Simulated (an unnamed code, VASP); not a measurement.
# ScF3 in two plane-wave programs

One calculation is typed for both programs; each brings its own data sets and cutoff. How far apart do they land? The cell is taken from a series of VASP runs on this material, whose earlier steps may have relaxed, scaled or displaced it; both programs get it as it stands.

Calculated with the unnamed code; plane waves, with VASP 6.6.1 beside it; relaxation of cell and atoms at r2SCAN.

**1. Set-up**

It takes space group Pm-3m (No. 221, cubic). The conventional cell has a = 4.052 Å, b = 4.052 Å, c = 4.052 Å, α = 90.00°, β = 90.00°, γ = 90.00°. Nearest to Sc lie 6 F at 2.03 Å. F has 2 Sc at 2.03 Å nearest. Farther neighbours and most contacts between anions are not listed.

As a file:

```
Sc F
1.0
     4.05218    0.00000    0.00000
     0.00000    4.05218    0.00000
     0.00000    0.00000    4.05218
Sc F
1 3
Cartesian
  0.0000 0.0000 0.0000
  0.0000 0.0000 2.0261
  0.0000 2.0261 0.0000
  2.0261 0.0000 0.0000
```

**2. VASP: relaxation of cell and atoms, r2SCAN**

The relaxed volume is the usual yardstick between codes: its relative difference is about their pressure difference at one cell divided by the bulk modulus.

Lines of VASP's logs that name or quote its potential files are left out.

INCAR

```
SYSTEM = ScF3
PREC = Accurate
ENCUT = 520
EDIFF = 1E-06
NELM = 100
ISMEAR = 0
SIGMA = 0.03
LREAL = .FALSE.
ALGO = Normal
METAGGA = R2SCAN
LASPH = .TRUE.
NBANDS = 22
LORBIT = 11
LWAVE = .FALSE.
LCHARG = .FALSE.
KPAR = 4
IBRION = 2
NSW = 50
ISIF = 3
EDIFFG = -0.004
```

POSCAR

```
ScF3
1.0
    4.0521798115      0.0000000000      0.0000000000
    0.0000000000      4.0521798115      0.0000000000
    0.0000000000      0.0000000000      4.0521798115
Sc F
1 3
Direct
    0.0000000000      0.0000000000      0.0000000000
    0.0000000000      0.0000000000      0.5000000000
    0.0000000000      0.5000000000      0.0000000000
    0.5000000000      0.0000000000      0.0000000000
```

KPOINTS

```
Automatic mesh
0
Gamma
6 6 6
0 0 0
```

Potentials, in the order of the species: Sc_sv and F (PBE family, release 64).

Command:

```console
$ mpirun -np 4 vasp_std
```

Numbers of over 12 decimals in the logs are rounded to 6 here.

The log of the run:

```text
[banner, memory and clock lines left out]
running    4 mpi-ranks, on    1 nodes
 distrk:  each k-point on    1 cores,    4 groups
 distr:  one band on    1 cores,    1 groups

 POSCAR found type information on POSCAR ScF
 POSCAR found :  2 types and       4 ions
|                                                                             |
|               ----> ADVICE to this user running VASP <----                  |
|                                                                             |
|     You enforced a specific xc type in the INCAR file but a different       |
|     [... a line on the potential file left out ...]
|     I HOPE YOU KNOW WHAT YOU ARE DOING!                                     |
|                                                                             |

 LDA part: xc-table for (None), standard interpolation
 POSCAR, INCAR and KPOINTS ok, starting setup
 FFT: planning ... GRIDC
 FFT: planning ... GRID_SOFT
 FFT: planning ... GRID
 WAVECAR not read
 entering main loop
       N       E                     dE             d eps       ncg     rms          rms(c)
DAV:   1     0.417938076573E+03    0.41794E+03   -0.15743E+04   880   0.149E+03
DAV:   2    -0.114175062158E+02   -0.42936E+03   -0.41201E+03  1168   0.472E+02
DAV:   3    -0.509901595638E+02   -0.39573E+02   -0.39066E+02  1312   0.168E+02
DAV:   4    -0.519478608343E+02   -0.95770E+00   -0.95550E+00  1116   0.247E+01
DAV:   5    -0.519755874105E+02   -0.27727E-01   -0.27721E-01  1140   0.405E+00    0.161E+01
DAV:   6    -0.375271935010E+02    0.14448E+02   -0.90990E+00  1434   0.475E+01    0.582E+00
DAV:   7    -0.376240688432E+02   -0.96875E-01   -0.30514E+00  1298   0.179E+01    0.370E+00
DAV:   8    -0.376915218927E+02   -0.67453E-01   -0.11407E+00  1372   0.119E+01    0.217E+00
DAV:   9    -0.376376025601E+02    0.53919E-01   -0.15102E-01  1312   0.574E+00    0.721E-01
DAV:  10    -0.376312857177E+02    0.63168E-02   -0.26002E-02   922   0.133E+00    0.258E-01
DAV:  11    -0.376313371453E+02   -0.51428E-04   -0.11191E-02  1160   0.890E-01    0.106E-01
DAV:  12    -0.376311908242E+02    0.14632E-03   -0.80526E-04  1216   0.322E-01    0.111E-02
DAV:  13    -0.376312252807E+02   -0.34457E-04   -0.14465E-04  1156   0.104E-01    0.295E-02
DAV:  14    -0.376312136639E+02    0.11617E-04   -0.64427E-05  1246   0.682E-02    0.182E-03
DAV:  15    -0.376312138637E+02   -0.19979E-06   -0.11554E-06   602   0.962E-03
   1 F= -.37631214E+02 E0= -.37631214E+02  d E =-.376312E+02
 curvature:   0.00 expect dE= 0.000E+00 dE for cont linesearch  0.000E+00
 trial: gam= 0.00000 g(F)=  0.000E+00 g(S)=  0.382E-02 ort = 0.000E+00 (trialstep = 0.100E+01)
 search vector abs. value=  0.382E-02
 bond charge predicted
       N       E                     dE             d eps       ncg     rms          rms(c)
DAV:   1    -0.376724596723E+02   -0.41246E-01   -0.10130E+00  1028   0.103E+01    0.172E+00
DAV:   2    -0.376358292880E+02    0.36630E-01   -0.13439E-01   886   0.285E+00    0.599E-01
DAV:   3    -0.376324546630E+02    0.33746E-02   -0.90838E-03  1066   0.174E+00    0.166E-01
DAV:   4    -0.376320327751E+02    0.42189E-03   -0.91749E-04  1216   0.428E-01    0.100E-01
DAV:   5    -0.376320227315E+02    0.10044E-04   -0.12229E-04  1104   0.119E-01    0.364E-02
DAV:   6    -0.376320365698E+02   -0.13838E-04   -0.79616E-06   988   0.309E-02    0.418E-03
DAV:   7    -0.376320389061E+02   -0.23363E-05   -0.42203E-07   596   0.699E-03    0.115E-03
DAV:   8    -0.376320390862E+02   -0.18007E-06   -0.88516E-08   614   0.409E-03
   2 F= -.37632039E+02 E0= -.37632039E+02  d E =-.825222E-03
 trial-energy change:   -0.000825  1 .order   -0.000956   -0.003820    0.001909
 step:   0.6351(harm=  0.6668)  dis= 0.00000  next Energy=   -37.632394 (dE=-0.118E-02)
 bond charge predicted
       N       E                     dE             d eps       ncg     rms          rms(c)
DAV:   1    -0.376377103935E+02   -0.56715E-02   -0.13551E-01  1040   0.377E+00    0.626E-01
DAV:   2    -0.376329001670E+02    0.48102E-02   -0.17965E-02   886   0.104E+00    0.214E-01
DAV:   3    -0.376324713586E+02    0.42881E-03   -0.11324E-03  1070   0.612E-01    0.589E-02
DAV:   4    -0.376324121477E+02    0.59211E-04   -0.12787E-04  1202   0.160E-01    0.338E-02
DAV:   5    -0.376324009173E+02    0.11230E-04   -0.16300E-05  1110   0.412E-02    0.119E-02
DAV:   6    -0.376323972885E+02    0.36288E-05   -0.71994E-07   602   0.100E-02    0.178E-03
DAV:   7    -0.376323965810E+02    0.70755E-06   -0.16382E-07   572   0.530E-03
   3 F= -.37632397E+02 E0= -.37632397E+02  d E =-.118272E-02
 curvature:  -0.33 expect dE=-0.164E-05 dE for cont linesearch -0.164E-05
 trial: gam=-0.03474 g(F)=  0.311E-67 g(S)=  0.496E-05 ort = 0.138E-03 (trialstep = 0.927E+00)
 search vector abs. value=  0.655E-08
 reached required accuracy - stopping structural energy minimisation
```

OUTCAR, selected parts (step 2):

```text
ion  position               nearest neighbor table
   1  0.000  0.000  0.000-   2 2.03   3 2.03   4 2.03   2 2.03   3 2.03   4 2.03
   2  0.000  0.000  0.500-   1 2.03   1 2.03
   3  0.000  0.500  0.000-   1 2.03   1 2.03
   4  0.500  0.000  0.000-   1 2.03   1 2.03

  LATTYP: Found a simple cubic cell.
 ALAT       =     4.0521798115

 Subroutine GETGRP returns: Found 48 space group operations
 (whereof 48 operations were pure point group operations)

The static configuration has the point symmetry O_h .

 Found     20 irreducible k-points:

   k-points           NKPTS =     20   k-points in BZ     NKDIM =     20   number of bands    NBANDS=     22

   dimension x,y,z NGX =    30 NGY =   30 NGZ =   30
   dimension x,y,z NGXF=    60 NGYF=   60 NGZF=   60

   ENCUT  =  520.0 eV  38.22 Ry    6.18 a.u.   7.53  7.53  7.53*2*pi/ulx,y,z

   NELECT =      32.0000    total number of electrons

 k-points in reciprocal lattice and weights: Automatic mesh
   0.00000000  0.00000000  0.00000000       0.005
   0.16666667  0.00000000  0.00000000       0.028
   0.33333333  0.00000000  0.00000000       0.028
   0.50000000  0.00000000  0.00000000       0.014
   0.16666667  0.16666667  0.00000000       0.056
   0.33333333  0.16666667  0.00000000       0.111
   0.50000000  0.16666667  0.00000000       0.056
   0.33333333  0.33333333  0.00000000       0.056
   0.50000000  0.33333333  0.00000000       0.056
[...]
0.50000000  0.50000000  0.33333333       0.028
   0.50000000  0.50000000  0.50000000       0.005

 average (electrostatic) potential at core
       1 -55.6399       2 -84.1340       3 -84.1340       4 -84.1340

 E-fermi :  -3.9008

 k-point     1 :       0.0000    0.0000    0.0000
  band No.  band energies     occupation
    ...
     12      -4.7305      2.00000
     13      -4.7305      2.00000
     14      -4.6848      2.00000
     15      -4.6848      2.00000
     16      -4.6848      2.00000
     17       2.7962      0.00000
     18       2.7962      0.00000
     19       2.7962      0.00000
     20       4.3356      0.00000
     21       4.3356      0.00000
    ...

 k-point     2 :       0.1667    0.0000    0.0000
  band No.  band energies     occupation
    ...
     12      -4.8360      2.00000
     13      -4.8360      2.00000
     14      -4.7586      2.00000
     15      -4.6978      2.00000
     16      -4.6978      2.00000
     17       2.8054      0.00000
     18       3.0037      0.00000
     19       3.0037      0.00000
     20       4.3420      0.00000
     21       4.6334      0.00000
    ...

 k-point     3 :       0.3333    0.0000    0.0000
  band No.  band energies     occupation
    ...
     12      -5.0919      2.00000
     13      -5.0919      2.00000
     14      -4.8143      2.00000
     15      -4.6958      2.00000
     16      -4.6958      2.00000
     17       2.8239      0.00000
     18       3.4186      0.00000
     19       3.4186      0.00000
     20       4.3544      0.00000
     21       5.2628      0.00000
    ...

  Total       -0.0117120     -0.0117120     -0.0117120      0.0000000      0.0000000     -0.0000000
  in kB       -0.2841330     -0.2841330     -0.2841330      0.0000000      0.0000000     -0.0000000
  external PRESSURE =      -0.2841330 kB  Pullay stress =       0.0000000 kB

  energy-cutoff  :      520.00
  volume of cell :       66.04
      direct lattice vectors                 reciprocal lattice vectors
     4.042093465  0.000000000  0.000000000     0.247396555 -0.000000000 -0.000000000
     0.000000000  4.042093465  0.000000000    -0.000000000  0.247396555  0.000000000
     0.000000000 -0.000000000  4.042093465    -0.000000000 -0.000000000  0.247396555

 POSITION                                       TOTAL-FORCE (eV/Angst)
 -----------------------------------------------------------------------------------
      0.00000      0.00000      0.00000        -0.000000      0.000000      0.000000
      0.00000     -0.00000      2.02105         0.000000     -0.000000      0.000000
      0.00000      2.02105      0.00000         0.000000      0.000000      0.000000
      2.02105      0.00000      0.00000        -0.000000      0.000000      0.000000
 -----------------------------------------------------------------------------------
    total drift:                                0.000000      0.000000      0.000000

  FREE ENERGIE OF THE ION-ELECTRON SYSTEM (eV)
  ---------------------------------------------------
  free  energy   TOTEN  =       -37.6323965810 eV

  energy  without entropy=      -37.6323965810  energy(sigma->0) =      -37.63239658

 reached required accuracy - stopping structural energy minimisation

 total charge
# of ion       s       p       d       tot
------------------------------------------
    1        2.178   6.240   0.877   9.296
    2        1.740   4.419   0.000   6.159
    3        1.740   4.419   0.000   6.159
    4        1.740   4.419   0.000   6.159
--------------------------------------------------
tot          7.399  19.496   0.877  27.772

[... 3 further parts left out ...]
```

CONTCAR:

```
ScF3
   1.00000000000000
     4.0420934645188202    0.0000000000000000    0.0000000000000000
     0.0000000000000000    4.0420934645188202    0.0000000000000000
     0.0000000000000000   -0.0000000000000000    4.0420934645188202
  Sc              F
     1     3
Direct
     0.0000000000000000    0.0000000000000000    0.0000000000000000
     0.0000000000000000    0.0000000000000000    0.5000000000000000
     0.0000000000000000    0.5000000000000000    0.0000000000000000
     0.5000000000000000    0.0000000000000000    0.0000000000000000
```

**3. The unnamed code: relaxation of cell and atoms, r2SCAN**

The unnamed code runs on its default PAW (the set named soft_2) files.

The same cell, functional, mesh and smearing now go to the unnamed code, which takes its cutoff from its data sets.

input.yaml

```yaml
crystal:
  lattice:
    - [4.0521798115, 0.0, 0.0]
    - [0.0, 4.0521798115, 0.0]
    - [0.0, 0.0, 4.0521798115]
  atoms:
    - { symbol: Sc, position: [0.0, 0.0, 0.0] }
    - { symbol: F, position: [0.0, 0.0, 0.5] }
    - { symbol: F, position: [0.0, 0.5, 0.0] }
    - { symbol: F, position: [0.5, 0.0, 0.0] }
hamiltonian:
  xc: r2scan
  pseudopotentials: { kind: paw }
kpoints:
  mp_grid: { grid: [6, 6, 6] }
scf:
  occupations: { method: gaussian, width: 0.03 }
relax:
  f_tol: 0.01
  max_steps: 60
  cell: { stress_tol: 0.05 }
output:
  forces: true
  stress: true
```

Command:

```console
$ dft run input.yaml --threads 4 --pin off --max-ram 9216MiB --backend cpu --events-out ev --progress --plain --runs-dir out
```

The log of the run:

```text
Engine: dft, x86_64-unknown-linux-gnu
Pseudopotentials: kind: paw
Pseudopotential: Sc, paw, valence charge 11, recommended cutoff 500 eV (meta_gga), Sc.paw
Pseudopotential: F, paw, valence charge 7, recommended cutoff 500 eV (meta_gga), F.paw
Functional definition: r2SCAN
  parameter k0 = 0.174
  parameter k1 = 0.065
  parameter a1 = 4.9479
  exchange = r2scan_x(k0 = k0, k1 = k1, a1 = a1)
  correlation = r2scan_c
Crystal: 4 atoms, lattice volume = 66.537 Å³
Basis set: ecut = 500 eV, 1743 PW (Γ), exchange–correlation on 120×120×120 points (64 copies of the dense FFT grid, shifted against one another)
Bands: 20, of which v1, the nominal top of the filled ones, is band 16 counted from 1 (15 counted from 0)
Symmetry: 48 space group operations
Space group: Pm-3m (ITA 221), of the structure as read, at distance tolerance 4.1e-5 Å
k-points: 20 of 216
Non-local potential: Sc, projectors of the file, l = 0: 3, l = 1: 2, l = 2: 3, l = 3: 1
Non-local potential: F, projectors of the file, l = 0: 2, l = 1: 2, l = 2: 1
PAW form: soft (Blöchl's): semilocal exchange-correlation on the pseudo side does not see the compensation charge
PAW frozen core: Sc, regenerated for the run's functional (the file was generated under x = pbe(κ = 0.804, μ = 0.219515), c = pbe(β = 0.066725))
PAW frozen core: F, regenerated for the run's functional (the file was generated under x = pbe(κ = 0.804, μ = 0.219515), c = pbe(β = 0.066725))
PAW one-centre angular grid: Sc, 590 points (default); XC on 160 Gauss nodes
PAW one-centre angular grid: F, 302 points (default); XC on 160 Gauss nodes
Initial density: superposition of atomic densities (neutral atoms: chi_scale 0, normalization atom), corrected by the library's trained network
Initial wavefunctions: pseudopotential atomic-orbital guess
Functional: x = r2scan, c = r2scan; τ floored in thin density (d = 2e-4 eV/Å³)
SCF iter   1: F=—  HF=-4578.160662 eV  |F-HF|=—  |Δ(HF+E_count)|=         —  Δρ=1.32e-2  dr2=1.17e-1  dr2_τ=1.16e-1  ethr=1.77e-3  ⟨swp⟩=5.8  Hψ=1749  notcnv=0
preconditioner: auto → Resta (q_TF=auto, 2.415 Å⁻¹)  ε∞=2.8  [insulator: Δε(μ)=7.437 eV  Ē_g=18.508 eV  σ=0.030 eV  W_gap=1.00  n_scr=18 (ndim 8)  ℏωp=24.9 eV  f_vac=0.297  D(μ)=0.00/eV (n_scr^D=0)  ε∞_Penn≈2.8]
SCF iter   2: F=—  HF=-4578.197901 eV  |F-HF|=—  |Δ(HF+E_count)|=   3.72e-2  Δρ=5.44e-3  dr2=6.54e-3  dr2_τ=2.91e-3  ethr=3.67e-4  ⟨swp⟩=2.1  Hψ=869  notcnv=0
SCF iter   3: F=—  HF=-4578.197021 eV  |F-HF|=—  |Δ(HF+E_count)|=   8.79e-4  Δρ=2.03e-3  dr2=1.55e-3  dr2_τ=2.42e-4  ethr=2.04e-5  ⟨swp⟩=3.0  Hψ=780  notcnv=0
SCF iter   4: F=—  HF=-4578.196778 eV  |F-HF|=—  |Δ(HF+E_count)|=   2.44e-4  Δρ=3.56e-4  dr2=3.48e-5  dr2_τ=1.12e-5  ethr=4.83e-6  ⟨swp⟩=2.0  Hψ=779  notcnv=0
SCF iter   5: F=—  HF=-4578.196797 eV  |F-HF|=—  |Δ(HF+E_count)|=   1.95e-5  Δρ=4.22e-5  dr2=1.05e-6  dr2_τ=1.57e-7  ethr=1.09e-7  ⟨swp⟩=2.0  Hψ=623  notcnv=0
SCF iter   6: F=—  HF=-4578.196799 eV  |F-HF|=—  |Δ(HF+E_count)|=   1.95e-6  Δρ=1.15e-5  dr2=1.02e-7  dr2_τ=7.10e-9  ethr=3.13e-10  ⟨swp⟩=4.2  Hψ=1446  notcnv=0
SCF iter   7: F=-4578.196799 eV  HF=-4578.196799 eV  |F-HF|=1.99e-8  |Δ(HF+E_count)|=   1.77e-7  Δρ=1.72e-6  dr2=3.33e-9  dr2_τ=9.37e-11  ethr=3.13e-10  ⟨swp⟩=4.0  Hψ=1226  notcnv=0
SCF 1 converged in 7 iterations: F = -4578.196799 eV  dr2 = 3.33e-9
  greatest PAW one-centre occupation: 0.998 electrons in one spin orbital (limit 2), on the Sc atom at site 0 (counted from 0), in its partial waves of l = 0
relax step   1: F+E_penalty+E_count = -4578.19679913 eV  Δ(F+E_penalty+E_count) = +0.000e0 eV  max|allowed force component| = 7.172e-29 eV/Å  Δτ_max = 0.0000 Å  P = -1.538 GPa  Ω = 66.537 Å³  (7 SCF iters, dr2 threshold 1.00e-7 eV, accepted)
[...]
relax step   2: F+E_penalty+E_count = -4578.20209195 eV  Δ(F+E_penalty+E_count) = -5.293e-3 eV  max|allowed force component| = 2.164e-29 eV/Å  Δτ_max = 0.0000 Å  P = -0.487 GPa  Ω = 65.793 Å³  energy of the carried Pulay correction = +5.594e-4 eV  (5 SCF iters, dr2 threshold 4.00e-7 eV, accepted)
[...]
relax step   3: F+E_penalty+E_count = -4578.20285788 eV  Δ(F+E_penalty+E_count) = -7.659e-4 eV  max|allowed force component| = 2.319e-30 eV/Å  Δτ_max = 0.0000 Å  P = +0.012 GPa  Ω = 65.455 Å³  energy of the carried Pulay correction = +8.174e-4 eV  (5 SCF iters, dr2 threshold 4.00e-7 eV, accepted)
[...]
relax step   4: F+E_penalty+E_count = -4578.20191321 eV  Δ(F+E_penalty+E_count) = +9.447e-4 eV  max|allowed force component| = 4.848e-30 eV/Å  Δτ_max = 0.0000 Å  P = +0.021 GPa  Ω = 65.455 Å³  stress off target by 2.13e-2 GPa  SCF on the basis re-selected at this cell (its energy is not comparable with the rows above)  (6 SCF iters)
basis re-selected at this cell: Δ(F+E_penalty+E_count) = +9.447e-4 eV, ΔP = +0.009 GPa vs the last step (what re-selecting the basis moved, of the pressure what is left beyond the Pulay correction that the steps carried, after the strain that the cell walked since its last selection, with what the two solves' SCF thresholds leave and, on support functions, any second-order correction that the steps lacked; it is no m [...]
SCF converged after 6 iterations
Free energy (F): -4578.201913 eV
Harris-Foulkes:  -4578.201913 eV  (|F-HF|=4.55e-12)
Internal energy: -4578.201913 eV  (E = F + TS)
E sigma→0 (E₀):  -4578.201913 eV
Fermi energy:    2.588066 eV
--- Per-component energies (eV) ---
  E_band       = -425.352774
  E_kinetic    = 886.588277
  E_local      = -3385.620695  (includes V_loc(G=0)·N_el)
  E_nonlocal   = 293.670244
  E_hartree    = 1282.042885
  E_xc         = -339.748729
  E_vxc        = -493.391434  (∫ρ·V_xc dr)
  E_paw        = -1571.198146  (= ΣΔE_a)
  E_vpaw       = -326.305811  (= ΣTr[D̂ρ^β])
  E_aug_tail   = 0.003327  (compensation charges beyond the density's cutoff)
  E_vtau       = 35.617619  (kinetic-family band-sum trace: ∫τ·v_τ [+ j·A + Jᵃ·Aᵃ] dr)
  E_ewald      = -1743.606411
  E_core_change = -0.332666  (= ΣΔE_core)
  E_smearing   = -0.000000  (= −TS)
  E_closure    = -0.000000  (closes the sum)
  Σ components = -4578.201913   (vs F -4578.201913, Δ=0.00e0)
--- Forces (eV/Å), atoms counted from 1 ---
  atom   1  Sc     0.00000000    -0.00000000    -0.00000000
  atom   2  F      0.00000000    -0.00000000     0.00000000
  atom   3  F      0.00000000     0.00000000    -0.00000000
  atom   4  F      0.00000000    -0.00000000     0.00000000
  max |Σ_I F_I| component: 5.85e-30 eV/Å
--- Stress (GPa, compression-positive) ---
        0.021298      -0.000000       0.000000
       -0.000000       0.021298       0.000000
        0.000000       0.000000       0.021298
  P = ⅓ Tr σ = 0.0213 GPa (0.213 kbar)
--- Relaxed structure (3 steps of the walk, 3 accepted, 1 SCFs on fresh bases) ---
  F+E_penalty+E_count = -4578.20191321 eV   max|allowed force component| = 4.848e-30 eV/Å   (the final SCF, on the basis selected at the relaxed cell)
  cell:  # Å, volume = 65.4545 Å³
    - [4.030076, 0.0, 0]
    - [0, 4.030076, 0.0]
    - [0, 0.0, 4.030076]
  atoms:
    - { symbol: Sc, position: [0, 0, 0] }
    - { symbol: F, position: [0, 0, 0.5] }
    - { symbol: F, position: [0, 0.5, 0] }
    - { symbol: F, position: [0.5, 0, 0] }
```

Elapsed: 8.8 s, on 4 threads of Intel Xeon Platinum 8259CL at 2.50GHz (Skylake/Cascade Lake), shared host; peak memory 0.71 GiB; 18 s of CPU time.

**4. Comparison**

Known differences besides the potentials themselves: VASP keeps PBE cores, the unnamed code makes them for the functional; both relaxations stop at a tolerance, which leaves soft axes loose, and VASP keeps its plane-wave basis; the cutoff is 500 eV in the unnamed code and 520 eV in VASP; the unnamed code adds a Pulay correction to the stress that steers its cell, VASP none. Total energies have different zeros and are not compared.

Compared:

```tsv
quantity	unnamed code	VASP	difference
volume (Å³)	65.45	66.04	-0.89 %
edge a after relaxation, in the typed setting (Å)	4.030	4.042	-0.30 %
```

The walks stopped with 0.02 GPa left in the unnamed code and -0.03 GPa in VASP; each walk ends within a tolerance, so the volume difference is uncertain by about these residues over the bulk modulus, most in soft cells.

**5. What came out**

| Item | Value |
| --- | --- |
| difference in volume (relaxation of cell and atoms, r2SCAN) | -0.89 % |

**Reading.** The difference in volume is -0.89 % (relaxation of cell and atoms, r2SCAN), within the 1.2 % picked in this series as the mark of a large difference, as far as the stopping tolerances let one tell. Such differences can come from data sets, numerical settings and the points named under the comparisons, not from the functional's error against experiment.

[Lines on the potential files, build, host, timing and source positions are cut from VASP's logs without a mark.]

[Logs are printed without paths, hosts, clocks, repeated set-up lines and the standing remarks that a program may print on its own settings, such as how far it seeks lower states.]

[Hosts, paths, dates, database ids (printed as entryN), source tags and the programs' standing remarks are cut or masked in the printed files.]
